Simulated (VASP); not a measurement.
# YF3 (Pnma) in VASP: single point with PBEsol

Aim: the single point of YF3 with PBEsol.

Everything below comes from runs of VASP 6.6.1. Logs are shortened: lines on timing, memory, paths and dates and some standing lists are left out, and cuts for length are marked.

## (1) The cell of the first run

Symmetry: Pnma, No. 62, orthorhombic system. Conventional cell: a = 6.318 Å, b = 6.775 Å, c = 4.288 Å, α = 90.00°, β = 90.00°, γ = 90.00°. Y (site symmetry m) has 9 F at 2.27 to 2.42 Å within 3.0 Å. F (site symmetry m) has 3 Y at 2.27 to 2.42 Å and 10 F at 2.55 to 2.90 Å within 3.0 Å. F (site symmetry 1) has 3 Y at 2.27 Å and 9 F at 2.48 to 2.90 Å within 3.0 Å.

## (2) Single point, PBEsol (11.47 Å³/atom)

Contents of INCAR:

```
  ALGO = Normal
  EDIFF = 1E-7
  ENCUT = 520
  GGA = PS
  ISIF = 2
  ISMEAR = 0
  LASPH = T
  LCHARG = F
  LREAL = Auto
  LWAVE = F
  NBANDS = 78
  NELM = 80
  PREC = Accurate
  SIGMA = 0.02
```

Contents of KPOINTS:

```
k-points
0
Gamma
  4 4 6
```

Contents of POSCAR:

```
YF3
1.0
    6.3179604025      0.0000000000      0.0000000000
    0.0000000000      6.7750814217      0.0000000000
    0.0000000000      0.0000000000      4.2882947577
Y F
4 12
Direct
    0.3697435018      0.2500000000      0.0644160343
    0.1302564982      0.7500000000      0.5644160343
    0.8697435018      0.2500000000      0.4355839657
    0.6302564982      0.7500000000      0.9355839657
    0.5212709011      0.2500000000      0.5838224255
    0.9787290989      0.7500000000      0.0838224255
    0.0212709011      0.2500000000      0.9161775745
    0.4787290989      0.7500000000      0.4161775745
    0.1665139105      0.0631340820      0.3846000938
    0.3334860895      0.9368659180      0.8846000938
    0.6665139105      0.4368659180      0.1153999062
    0.8334860895      0.5631340820      0.6153999062
    0.8334860895      0.9368659180      0.6153999062
    0.6665139105      0.0631340820      0.1153999062
    0.3334860895      0.5631340820      0.8846000938
    0.1665139105      0.4368659180      0.3846000938
```

Potentials or basis: VASP PAW PBE potentials, release 64 (Y_sv, F).

The run is started by

```
> cat potpaw_PBE.64/Y_sv/POTCAR potpaw_PBE.64/F/POTCAR > POTCAR
> mpirun -np 1 vasp_std > vasp.out
```

OUTCAR:

```text
EDIFF = 1E-7
   ENCUT = 520
   GGA = PS
   ISIF = 2
   ISMEAR = 0
   LASPH = T
   LREAL = Auto
   NELM = 80
   PREC = Accurate

 ion  position               nearest neighbor table
   1  0.370  0.250  0.064-   9 2.27  16 2.27  15 2.27  10 2.27   5 2.27  11 2.27  14 2.27   7 2.29
                             5 2.42   3 3.54   3 3.54   4 3.81   4 3.81   3 4.15   3 4.15   2 4.29
   2  0.130  0.750  0.564-  10 2.27  15 2.27   9 2.27  16 2.27   6 2.27  12 2.27  13 2.27   8 2.29
                             6 2.42   4 3.54   4 3.54   3 3.81   3 3.81   4 4.15   4 4.15   1 4.29
   3  0.870  0.250  0.436-  11 2.27  14 2.27  13 2.27  12 2.27   7 2.27   9 2.27  16 2.27   5 2.29
                             7 2.42   1 3.54   1 3.54   2 3.81   2 3.81   1 4.15   1 4.15   4 4.29
   4  0.630  0.750  0.936-  12 2.27  13 2.27  11 2.27  14 2.27   8 2.27  10 2.27  15 2.27   6 2.29
                             8 2.42   2 3.54   2 3.54   1 3.81   1 3.81   2 4.15   2 4.15   3 4.29
   5  0.521  0.250  0.584-   1 2.27   3 2.29   1 2.42
   6  0.979  0.750  0.084-   2 2.27   4 2.29   2 2.42
   7  0.021  0.250  0.916-   3 2.27   1 2.29   3 2.42
   8  0.479  0.750  0.416-   4 2.27   2 2.29   4 2.42
   9  0.167  0.063  0.385-   1 2.27   2 2.27   3 2.27
  10  0.333  0.937  0.885-   2 2.27   1 2.27   4 2.27
  11  0.667  0.437  0.115-   3 2.27   4 2.27   1 2.27
  12  0.833  0.563  0.615-   4 2.27   3 2.27   2 2.27
  13  0.833  0.937  0.615-   4 2.27   3 2.27   2 2.27
  14  0.667  0.063  0.115-   3 2.27   4 2.27   1 2.27
  15  0.333  0.563  0.885-   2 2.27   1 2.27   4 2.27
  16  0.167  0.437  0.385-   1 2.27   2 2.27   3 2.27

  LATTYP: Found a simple orthorhombic cell.
 ALAT       =     4.2882947577
 B/A-ratio  =     1.4733036695
 C/A-ratio  =     1.5799010573

  Lattice vectors:

 A1 = (   0.0000000000,   0.0000000000,   4.2882947577)
 A2 = (   6.3179604025,   0.0000000000,   0.0000000000)
 A3 = (   0.0000000000,   6.7750814217,   0.0000000000)

Analysis of symmetry for initial positions (statically):
=====================================================================
 Subroutine PRICEL returns:
 Original cell was already a primitive cell.

 Routine SETGRP: Setting up the symmetry group for a
 simple orthorhombic supercell.

 Subroutine GETGRP returns: Found  8 space group operations
 (whereof  2 operations were pure point group operations)
 out of a pool of  8 trial point group operations.

The static configuration has the point symmetry S_2 .
 The point group associated with its full space group is D_2h.

Analysis of symmetry for dynamics (positions and initial velocities):
=====================================================================
 Subroutine PRICEL returns:
[... 149 lines left out ...]
   NELECT =     128.0000    total number of electrons
   NUPDOWN=      -1.0000    fix difference up-down
   EMIN   =  10.00;   EMAX   =-10.00  energy-range for DOS
   EFERMI =   0.00;   METHOD = LEGACY
   ISMEAR =     0;   SIGMA  =   0.02  broadening in eV -4-tet -1-fermi 0-gaus
   EFERMI_NEDOS =   21; number of points for ismear=-14 and -15
   IALGO  =     38    algorithm
   IMIX   =      4    mixing-type and parameters
     AMIX     =   0.40;   BMIX     =  1.00
     AMIX_MAG =   1.60;   BMIX_MAG =  1.00
  volume/ion in A,a.u.               =      11.47        77.42
  Fermi-wavevector in a.u.,A,eV,Ry     =   1.451731  2.743374 28.674588  2.107523
  Thomas-Fermi vector in A             =   2.569194
   LORBIT       =      0    0 simple, 1 ext, 2 COOP (PROOUT), +10 PAW based schemes
   GGA     = PS    functional components
   LHFCALC =     F    Hartree Fock is set to
   AEXX    =    0.0000 exact exchange contribution
   IVDW    =     0    specifies the selected vdW correction
   LEPSILON=     F    determine dielectric tensor
   LRPA    =     F    only Hartree local field effects (RPA)
 non-spin polarized calculation
 Gauss-broadening in eV      SIGMA  =   0.02
  energy-cutoff  :      520.00
  volume of cell :      183.56
 maximum number of plane-waves:      4966
 NGX is ok and might be reduce to    48
   NGX = 23   NGY = 25   NGZ = 15

 number of electron     127.9999978 magnetization

 Free energy of the ion-electron system (eV)
  ---------------------------------------------------
  ext. energy  EPLUGINS =         0.00000000
  ---------------------------------------------------
  free energy    TOTEN  =      -117.27498475 eV

  energy without entropy =     -117.27498475  energy(sigma->0) =     -117.27498475

 E-fermi :  -0.0044     XC(G=0): -11.0922

 val. band max:       -0.1914034148   @ k =   0.0000   0.0000   0.5000
 cond. band min:       7.8435624826   @ k =   0.0000   0.0000   0.5000
 fundamental gap:      8.0349658974
 Fermi energy:        -0.0044288586

 k-point     1 :       0.0000    0.0000    0.0000
  band No.  band energies     occupation
      1     -38.6203      2.00000
      2     -38.5839      2.00000
      3     -38.5540      2.00000
      4     -38.5446      2.00000
      5     -21.8067      2.00000
      6     -21.6324      2.00000
[... 1885 lines left out ...]
     75       9.4027      0.00000
     76       9.4027      0.00000

 [... further k-points ...]

 [bands above 76 left out]

------------------------ aborting loop because EDIFF is reached ----------------------------------------

  FORCE on cell =-STRESS in cart. coord.  units (eV):
  Direction    XX          YY          ZZ          XY          YZ          ZX
  --------------------------------------------------------------------------------------
  -------------------------------------------------------------------------------------
  Total        4.1714889      4.0607141      3.9715379      0.0000000      0.0000000     -0.0000000
  in kB       36.4104147     35.4435282     34.6651628      0.0000000      0.0000000     -0.0000000
  external PRESSURE =      35.5063686 kB  Pullay stress =       0.0000000 kB

 VOLUME and BASIS-vectors are now :
 -----------------------------------------------------------------------------
  energy-cutoff  :      520.00
  volume of cell :      183.56
      direct lattice vectors                 reciprocal lattice vectors
     6.317960402  0.000000000  0.000000000     0.158278928  0.000000000  0.000000000
     0.000000000  6.775081422  0.000000000     0.000000000  0.147599702  0.000000000
     0.000000000  0.000000000  4.288294758     0.000000000  0.000000000  0.233192926

 POSITION                                       TOTAL-FORCE (eV/Angst)
 -----------------------------------------------------------------------------------
      2.33602      1.69377      0.27623        -0.006803     -0.000000     -0.003091
      0.82296      5.08131      2.42038         0.006803     -0.000000     -0.003091
      5.49501      1.69377      1.86791        -0.006803     -0.000000      0.003091
      3.98194      5.08131      4.01206         0.006803     -0.000000      0.003091
      3.29337      1.69377      2.50360        -0.001198     -0.000000      0.001170
      6.18357      5.08131      0.35946         0.001198     -0.000000      0.001170
[... 8 lines left out ...]
      2.10695      3.81528      3.79343        -0.003312     -0.005654      0.004116
      1.05203      2.95980      1.64928         0.003312      0.005654      0.004116
 -----------------------------------------------------------------------------------
    total drift:                                0.000000     -0.000000      0.000000

  FREE ENERGIE OF THE ION-ELECTRON SYSTEM (eV)
  ---------------------------------------------------
  free  energy   TOTEN  =      -117.2749847520 eV

  energy  without entropy=     -117.2749847520  energy(sigma->0) =     -117.27498475
```

stdout:

```text
POSCAR found type information on POSCAR Y F
 POSCAR found :  2 types and      16 ions
 scaLAPACK will be used
 -----------------------------------------------------------------------------
|                                                                             |
|                                                                             |
|     You enforced a specific xc type in the INCAR file but a different       |
|     I HOPE YOU KNOW WHAT YOU ARE DOING!                                     |
|                                                                             |
 -----------------------------------------------------------------------------

 LDA part: xc-table for (Slater+PW92), standard interpolation
 POSCAR, INCAR and KPOINTS ok, starting setup
 FFT: planning ... GRIDC
 FFT: planning ... GRID_SOFT
 FFT: planning ... GRID
 WAVECAR not read
 entering main loop
```

Run time: 16 min. Hardware: 1 thread of Intel Xeon 8481C, shared host; peak memory 0.47 GiB.

What came out:

```
Free energy            : -117.2750 eV
Pressure               : 3.6 GPa
Largest force          : 0.008 eV/Å
Band gap on the k mesh : 8.04 eV
```

Forces in eV/Å, atoms in the order of the input:
```
Y   -0.007  0.000 -0.003
Y    0.007  0.000 -0.003
Y   -0.007  0.000  0.003
Y    0.007  0.000  0.003
F   -0.001  0.000  0.001
F    0.001  0.000  0.001
F   -0.001  0.000 -0.001
F    0.001  0.000 -0.001
F    0.003 -0.006  0.004
F   -0.003  0.006  0.004
F    0.003  0.006 -0.004
F   -0.003 -0.006 -0.004
F   -0.003  0.006 -0.004
F    0.003 -0.006 -0.004
F   -0.003 -0.006  0.004
F    0.003  0.006  0.004
```

Stress tensor (GPa, compression positive):
```
3.64 0.00 0.00
0.00 3.54 0.00
0.00 0.00 3.47
```

Caveat: the cell stands under pressure; the PAW data sets were made with another functional, which shifts forces and pressure a little.
